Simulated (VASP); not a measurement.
# LiHf8O16 (a cell with a defect) in VASP: notebook

LiHf8O16 (a cell with a defect) is run at these levels: PBE; tasks: single point.

Program: VASP 6.6.1. These are calculated values, not measurements. Logs are shortened: lines on timing, memory, paths and dates and some standing lists are left out, and cuts for length are marked.

### 1 The cell of the first run

The cell holds a defect, 25 atoms: a = 7.192 Å, b = 7.352 Å, c = 7.330 Å, α = 58.66°, β = 60.82°, γ = 60.52°.

### 2 Single point, PBE

Contents of INCAR:

```
ALGO = Normal
EDIFF = 1E-6
ENCUT = 650
GGA = PE
GGA_COMPAT = False
ISIF = 2
ISMEAR = -1
ISYM = -1
LASPH = True
LCHARG = False
LREAL = Auto
LWAVE = False
NBANDS = 108
NELECT = 178.0
NELM = 120
PREC = Accurate
SIGMA = 0.01
```

Contents of KPOINTS:

```
explicit points
1
Reciprocal
  0.25000000   0.25000000   0.25000000 1
```

Contents of POSCAR:

```
LiHf8O16
1.0
    0.0000000000      5.0697034800      5.1017273300
    5.2943205200      0.0000000000      5.1017273300
    5.2943205200      5.0697034800      0.0000000000
Hf O Li
8 16 1
Direct
    0.2392508792      0.0055773554      0.0253661703
    0.7359956571      0.4985565447      0.5340364570
    0.2910930635      0.4559054785      0.9810651218
    0.7690013448      0.9717662426      0.4966188786
    0.2209232240      0.0221759511      0.5108486200
    0.7253836625      0.5229009639      0.0154043866
    0.2546088129      0.4855393136      0.4803551966
    0.7445747984      1.0033864403      0.9651002935
    0.0417690488      0.3337083175      0.0279079790
    0.5313158390      0.8279447685      0.5427050412
    0.4147247061      0.4557019885      0.6628347001
    0.9000200696      0.9778717618      0.1599370832
    0.1042252966      0.3859990349      0.3459733024
    0.6041503390      0.8819708444      0.8540403089
    0.3308050441      0.6484328234      0.1196253247
    0.8435650473      0.1434505069      0.6152146939
    0.1305390158      0.8576545861      0.4083206959
    0.6379735890      0.3565074442      0.9051742190
    0.3984102132      0.0891584217      0.1412095562
    0.8968843912      0.5928517980      0.6355823606
    0.2149402180      0.1598681359      0.7075093084
    0.7268177163      0.6629182432      0.2100675286
    0.0768191927      0.7781610156      0.8607634340
    0.5843237877      0.2909076379      0.3367651536
    1.0182710477      0.6998975172      0.1784207660
```

Potentials or basis: VASP PAW PBE potentials, release 64 (Hf_pv, O, Li_sv).

Started as:

```sh
cat potpaw_PBE.64/Hf_pv/POTCAR potpaw_PBE.64/O/POTCAR potpaw_PBE.64/Li_sv/POTCAR > POTCAR
mpirun -np 1 vasp_std > vasp.out
```

OUTCAR:

```text
EDIFF = 1E-6
   ENCUT = 650
   GGA = PE
   ISIF = 2
   ISMEAR = -1
   ISYM = -1
   LASPH = True
   LREAL = Auto
   NELECT = 178.0
   NELM = 120
   PREC = Accurate

 ion  position               nearest neighbor table
   1  0.239  0.006  0.025-  21 2.05   9 2.12  19 2.14  15 2.16  12 2.21  14 2.22  17 2.28  25 2.83
                             3 3.34   8 3.43   4 3.46   7 3.53   6 3.55   5 3.56   7 3.70   5 3.77
   2  0.736  0.499  0.534-  22 2.05  20 2.13  10 2.14  11 2.15  16 2.15  18 2.21  13 2.25  25 2.63
                             3 3.28   8 3.35   4 3.46   7 3.51   5 3.53   6 3.59   7 3.72   6 3.75
   3  0.291  0.456  0.981-  11 2.05  23 2.08  18 2.08  19 2.19   9 2.19  13 2.23  15 2.30  25 2.37
                             2 3.28   8 3.33   1 3.34   5 3.51   6 3.53   7 3.65   7 3.69   6 3.74
   4  0.769  0.972  0.497-  24 2.06  12 2.15  14 2.16  17 2.16  16 2.21  10 2.24  20 2.25  25 3.15
                             1 3.46   2 3.46   8 3.48   6 3.50   5 3.50   7 3.57   5 3.73   6 3.73
   5  0.221  0.022  0.511-  10 2.03  21 2.13  17 2.16  13 2.18  16 2.25  19 2.25  23 2.31   7 3.42
                             8 3.42   4 3.50   3 3.51   2 3.53   1 3.56   4 3.73   3 3.76   1 3.77
   6  0.725  0.523  0.015-   9 2.02  14 2.15  22 2.16  24 2.16  18 2.20  20 2.31  15 2.35   8 3.42
                             7 3.44   4 3.50   3 3.53   1 3.55   2 3.59   4 3.73   3 3.74   2 3.75
   7  0.255  0.486  0.480-  11 2.03  24 2.14  20 2.15  21 2.16  15 2.16  17 2.26  13 2.29  25 2.77
                             5 3.42   6 3.44   2 3.51   1 3.53   4 3.57   3 3.65   3 3.69   1 3.70
   8  0.745  0.003  0.965-  16 2.08  12 2.10  19 2.10  23 2.16  18 2.17  22 2.22  14 2.22  25 2.52
                             3 3.33   2 3.35   5 3.42   6 3.42   1 3.43   4 3.48   1 3.80   4 3.87
   9  0.042  0.334  0.028-   6 2.02   1 2.12   3 2.19
  10  0.531  0.828  0.543-   5 2.03   2 2.14   4 2.24
  11  0.415  0.456  0.663-   7 2.03   3 2.05   2 2.15
  12  0.900  0.978  0.160-  25 1.74   8 2.10   4 2.15   1 2.21
  13  0.104  0.386  0.346-  25 1.90   5 2.18   3 2.23   2 2.25   7 2.29
  14  0.604  0.882  0.854-   6 2.15   4 2.16   1 2.22   8 2.22
  15  0.331  0.648  0.120-  25 1.94   1 2.16   7 2.16   3 2.30   6 2.35
  16  0.844  0.143  0.615-   8 2.08   2 2.15   4 2.21   5 2.25
  17  0.131  0.858  0.408-   5 2.16   4 2.16   7 2.26   1 2.28
  18  0.638  0.357  0.905-   3 2.08   8 2.17   6 2.20   2 2.21
  19  0.398  0.089  0.141-   8 2.10   1 2.14   3 2.19   5 2.25
  20  0.897  0.593  0.636-   2 2.13   7 2.15   4 2.25   6 2.31
  21  0.215  0.160  0.708-   1 2.05   5 2.13   7 2.16
  22  0.727  0.663  0.210-   2 2.05  25 2.13   6 2.16   8 2.22
  23  0.077  0.778  0.861-  25 1.95   3 2.08   8 2.16   5 2.31
  24  0.584  0.291  0.337-   4 2.06   7 2.14   6 2.16
  25  0.018  0.700  0.178-  12 1.74  13 1.90  15 1.94  23 1.95  22 2.13   3 2.37   8 2.52   2 2.63
                             7 2.77   1 2.83   4 3.15

IMPORTANT INFORMATION: All symmetrisations will be switched off!
NOSYMM: (Re-)initialisation of all symmetry stuff for point group C_1.

----------------------------------------------------------------------------------------

                                     Primitive cell

  volume of cell :     273.8672

  direct lattice vectors                    reciprocal lattice vectors
     0.000000000  5.069703480  5.101727330    -0.094440825  0.098625097  0.098006022
     5.294320520  0.000000000  5.101727330     0.094440825 -0.098625097  0.098006022
     5.294320520  5.069703480  0.000000000     0.094440825  0.098625097 -0.098006022

  length of vectors
     7.192323347  7.352377270  7.330192572     0.168080813  0.168080813  0.168080813

  position of ions in fractional coordinates (direct lattice)
     0.239250879  0.005577355  0.025366170
     0.735995657  0.498556545  0.534036457
     0.291093063  0.455905479  0.981065122
     0.769001345  0.971766243  0.496618879
     0.220923224  0.022175951  0.510848620
     0.725383663  0.522900964  0.015404387
[... 17 lines left out ...]
     0.584323788  0.290907638  0.336765154
     0.018271048  0.699897517  0.178420766

  ion indices of the primitive-cell ions
   primitive index   ion index
                 1           1
                 2           2
                 3           3
                 4           4
                 5           5
                 6           6
[... 17 lines left out ...]
                24          24
                25          25

----------------------------------------------------------------------------------------

 KPOINTS: explicit points

Read explicit list of k-points.

 Found      1 k-points:

 Following reciprocal coordinates:
            Coordinates               Weight
  0.250000  0.250000  0.250000      1.000000
   k-points           NKPTS =      1   k-points in BZ     NKDIM =      1   number of bands    NBANDS=    108
   number of dos      NEDOS =    301   number of ions     NIONS =     25
   total plane-waves  NPLWV = 245760
   dimension x,y,z NGX =    60 NGY =   64 NGZ =   64
   dimension x,y,z NGXF=   120 NGYF=  128 NGZF=  128
   ions per type =               8  16   1
   NGX,Y,Z   is equivalent  to a cutoff of  13.87, 14.47, 14.51 a.u.
   NGXF,Y,Z  is equivalent  to a cutoff of  27.74, 28.94, 29.03 a.u.
 SYSTEM =  unknown system
   PREC   = accura    normal or accurate (medium, high low for compatibility)
   ISTART =      0    job   : 0-new  1-cont  2-samecut
   ICHARG =      2    charge: 1-file 2-atom 10-const
   ISPIN  =      1    spin polarized calculation?
   LNONCOLLINEAR =      F non collinear calculations
   LSORBIT =      F    spin-orbit coupling
   LASPH  =      T    aspherical Exc in radial PAW
   ENCUT  =  650.0 eV  47.77 Ry    6.91 a.u.  14.95 15.28 15.24*2*pi/ulx,y,z
   NELM   =    120;   NELMIN=  2; NELMDL= -5     # of ELM steps
   EDIFF  = 0.1E-05   stopping-criterion for ELM
   LREAL  =      T    real-space projection
   EDIFFG = 0.1E-04   stopping-criterion for IOM
   NSW    =      0    number of steps for IOM
   IBRION =     -1    ionic relax: 0-MD 1-quasi-New 2-CG
   NFREE  =      0    steps in history (QN), initial steepest desc. (CG)
   ISIF   =      2    stress and relaxation
   ISYM   =     -1    0-nonsym 1-usesym 2-fastsym
   POTIM  = 0.5000    time-step for ionic-motion
   TEBEG  =    0.0;   TEEND  =   0.0 temperature during run
   PSTRESS=    0.0 pullay stress
   NELECT =     178.0000    total number of electrons
   NUPDOWN=      -1.0000    fix difference up-down
   EMIN   =  10.00;   EMAX   =-10.00  energy-range for DOS
   EFERMI =   0.00;   METHOD = LEGACY
   ISMEAR =    -1;   SIGMA  =   0.01  broadening in eV -4-tet -1-fermi 0-gaus
   EFERMI_NEDOS =   21; number of points for ismear=-14 and -15
   IALGO  =     38    algorithm
   IMIX   =      4    mixing-type and parameters
     AMIX     =   0.40;   BMIX     =  1.00
     AMIX_MAG =   1.60;   BMIX_MAG =  1.00
  volume/ion in A,a.u.               =      10.95        73.93
  Fermi-wavevector in a.u.,A,eV,Ry     =   1.418082  2.679787 27.360743  2.010958
  Thomas-Fermi vector in A             =   2.539245
   LORBIT       =      0    0 simple, 1 ext, 2 COOP (PROOUT), +10 PAW based schemes
   GGA     = PE    functional components
   LHFCALC =     F    Hartree Fock is set to
   AEXX    =    0.0000 exact exchange contribution
   IVDW    =     0    specifies the selected vdW correction
   LEPSILON=     F    determine dielectric tensor
   LRPA    =     F    only Hartree local field effects (RPA)
 non-spin polarized calculation
  energy-cutoff  :      650.00
  volume of cell :      273.87
 maximum number of plane-waves:     10302
 NGX is ok and might be reduce to    60
   NGX = 29   NGY = 31   NGZ = 31

 number of electron     178.0000003 magnetization

 Free energy of the ion-electron system (eV)
  ---------------------------------------------------
  ext. energy  EPLUGINS =         0.00000000
  ---------------------------------------------------
  free energy    TOTEN  =      -250.58488588 eV

  energy without entropy =     -250.58488588  energy(sigma->0) =     -250.58488588

 E-fermi :   3.7599     XC(G=0): -11.6252

 val. band max:        3.4107285896   @ k =   0.2500   0.2500   0.2500
 cond. band min:       7.7748513278   @ k =   0.2500   0.2500   0.2500
 fundamental gap:      4.3641227382
 Fermi energy:         3.7599034669

 k-point     1 :       0.2500    0.2500    0.2500
  band No.  band energies     occupation
      1     -39.8865      2.00000
      2     -26.1821      2.00000
      3     -26.1363      2.00000
      4     -26.1176      2.00000
      5     -26.1067      2.00000
      6     -26.0832      2.00000
[... 93 lines left out ...]
    100       9.2029      0.00000
    101       9.2642      0.00000
 [bands above 101 left out]

------------------------ aborting loop because EDIFF is reached ----------------------------------------

  FORCE on cell =-STRESS in cart. coord.  units (eV):
  Direction    XX          YY          ZZ          XY          YZ          ZX
  --------------------------------------------------------------------------------------
  -------------------------------------------------------------------------------------
  Total       -6.8352037    -10.0621608     -9.7827596     -2.6812639     -1.8534964     -2.0073262
  in kB      -39.9872938    -58.8656318    -57.2310795    -15.6859243    -10.8433208    -11.7432555
  external PRESSURE =     -52.0280017 kB  Pullay stress =       0.0000000 kB

 VOLUME and BASIS-vectors are now :
 -----------------------------------------------------------------------------
  energy-cutoff  :      650.00
  volume of cell :      273.87
      direct lattice vectors                 reciprocal lattice vectors
     0.000000000  5.069703480  5.101727330    -0.094440825  0.098625097  0.098006022
     5.294320520  0.000000000  5.101727330     0.094440825 -0.098625097  0.098006022
     5.294320520  5.069703480  0.000000000     0.094440825  0.098625097 -0.098006022

 POSITION                                       TOTAL-FORCE (eV/Angst)
 -----------------------------------------------------------------------------------
      0.16382      1.34153      1.24905         0.056256     -0.008814      0.012021
      5.46688      6.43869      6.29835         0.049169      0.003488     -0.044998
      7.60778      6.44946      3.81098        -0.083750      0.000461     -0.021028
      7.77410      6.41632      8.88092        -0.013505     -0.002848     -0.000651
      2.82200      3.70987      1.24023         0.040693     -0.006763      0.000559
      2.84996      3.75558      6.36841         0.028526      0.034028     -0.019334
[... 17 lines left out ...]
      3.32310      4.66965      4.46519         0.026520      0.028484      0.013896
      4.65010      0.99717      3.66390        -0.037816      0.012923     -0.034861
 -----------------------------------------------------------------------------------
    total drift:                                0.000643     -0.001817      0.000625

  FREE ENERGIE OF THE ION-ELECTRON SYSTEM (eV)
  ---------------------------------------------------
  free  energy   TOTEN  =      -250.5848858752 eV

  energy  without entropy=     -250.5848858752  energy(sigma->0) =     -250.58488588
```

It took 3.6 min on 1 thread of AMD EPYC 7R43 (Zen 3), shared host; peak memory 0.49 GiB.

Results:

```yaml
Free_energy: -250.5849 eV
Largest_force: 0.086 eV/Å
```

Forces on the atoms (eV/Å):
```
Hf   0.056 -0.009  0.012
Hf   0.049  0.003 -0.045
Hf  -0.084  0.000 -0.021
Hf  -0.014 -0.003 -0.001
Hf   0.041 -0.007  0.001
Hf   0.029  0.034 -0.019
Hf  -0.055  0.028 -0.031
Hf  -0.027 -0.029 -0.024
O   -0.030 -0.022  0.001
O   -0.024 -0.040  0.004
O    0.046 -0.007  0.014
O    0.066 -0.023  0.028
O   -0.011  0.059 -0.012
O   -0.012  0.043  0.020
O    0.038  0.049  0.028
O    0.031  0.051  0.003
O    0.025 -0.034  0.012
O   -0.014 -0.074 -0.023
O   -0.028 -0.053  0.041
O   -0.037 -0.052  0.029
O   -0.028  0.009  0.013
O   -0.020  0.012 -0.004
O    0.011  0.021 -0.005
O    0.027  0.028  0.014
Li  -0.038  0.013 -0.035
```

Caveat: the cell carries a net charge on a neutralising background, which shifts energy and pressure; the cell is charged against a uniform background, so pressure and absolute levels hang on convention; spin-orbit coupling is left out, which moves the levels of the heavy elements.

### 3 Single point, PBE

Contents of INCAR:

```
SYSTEM = LiHf8O16
PREC = Accurate ; ENCUT = 650
EDIFF = 1E-6 ; ISMEAR = -1
SIGMA = 0.01 ; LREAL = Auto
LASPH = .True. ; NELM = 120
ALGO = Normal ; ISIF = 2
LWAVE = .False. ; LCHARG = .False.
GGA = PE ; NBANDS = 108
NELECT = 178.0 ; GGA_COMPAT = .False.
ISYM = -1
```

KPOINTS is that of step 2.

Contents of POSCAR:

```
LiHf8O16
1.0
    0.0000000000      5.0697034800      5.1017273300
    5.2943205200      0.0000000000      5.1017273300
    5.2943205200      5.0697034800      0.0000000000
Hf O Li
8 16 1
Direct
    0.2360309402      0.0039580666      0.0279687358
    0.7273590243      0.5172303284      0.5440645871
    0.2714772466      0.4744560274      0.9936914386
    0.7686402808      0.9675346211      0.5005175497
    0.2209261903      0.0198072190      0.5175588930
    0.7116591285      0.5360292781     -0.0008805866
    0.2588681964      0.4894840960      0.4775097625
    0.7516995796      0.9902491725      0.9791907806
    0.0389585817      0.3375681516      0.0209108735
    0.5350771480      0.8352738090      0.5425319896
    0.4058607766      0.4764802482      0.6609325702
    0.9055979987      0.9617161271      0.1660130548
    0.0991433781      0.3810578424      0.3495865025
    0.6012158368      0.8862119794      0.8535174122
    0.3411847653      0.6441939595      0.1195944116
    0.8370056078      0.1519505435      0.6154781059
    0.1249619994      0.8671616866      0.4049506682
    0.6282196569      0.3605742733      0.9087772879
    0.3965474090      0.0891828101      0.1438404259
    0.9000436642      0.5915283924      0.6448019035
    0.2203897965      0.1642124115      0.7039390156
    0.7225833360      0.6436243879      0.2158127534
    0.0798182317      0.7897299861      0.8411713042
    0.5988258466      0.2896559149      0.3369713233
    0.9018314916      0.3195017760      0.2982269605
```

Potentials or basis: VASP PAW PBE potentials, release 64 (Hf_pv, O, Li_sv).

Started as:

```sh
cat potpaw_PBE.64/Hf_pv/POTCAR potpaw_PBE.64/O/POTCAR potpaw_PBE.64/Li_sv/POTCAR > POTCAR
mpirun -np 1 vasp_std > vasp.out
```

Wall time 4.2 min (1 thread of AMD EPYC 7R43 (Zen 3), shared host); peak memory 0.5 GiB.

The run converged. Its results:

```yaml
Free_energy: -250.5194 eV
Largest_force: 0.109 eV/Å
```

Forces on the atoms (eV/Å):
```
Hf   0.037 -0.008 -0.008
Hf   0.103 -0.005 -0.036
Hf  -0.040 -0.009  0.016
Hf  -0.037  0.002 -0.038
Hf   0.050  0.028 -0.032
Hf   0.033 -0.024 -0.026
Hf  -0.024  0.024 -0.029
Hf  -0.036  0.002 -0.010
O   -0.072 -0.020  0.022
O   -0.046 -0.006  0.010
O    0.019 -0.013  0.008
O    0.013 -0.033  0.013
O   -0.030  0.046  0.031
O   -0.035  0.050 -0.003
O    0.013  0.048  0.026
O    0.013  0.066 -0.007
O    0.021 -0.048  0.017
O    0.023 -0.064  0.039
O   -0.029 -0.035  0.019
O   -0.001 -0.060 -0.007
O   -0.024  0.013  0.009
O   -0.015 -0.003  0.010
O    0.021  0.023  0.018
O    0.009  0.025 -0.003
Li   0.032  0.000 -0.040
```

Levels at points of the mesh, in eV from the Fermi level:
```tsv
k point	band 85	band 86	band 87	band 88	band 89	band 90	band 91	band 92	band 93	band 94
(0.25, 0.25, 0.25)	-0.84	-0.69	-0.67	-0.40	-0.29	4.08	4.46	4.59	4.63	4.79
```

Caveat: the cell carries a net charge on a neutralising background, which shifts energy and pressure; the cell is charged against a uniform background, so pressure and absolute levels hang on convention; spin-orbit coupling is left out, which moves the levels of the heavy elements.
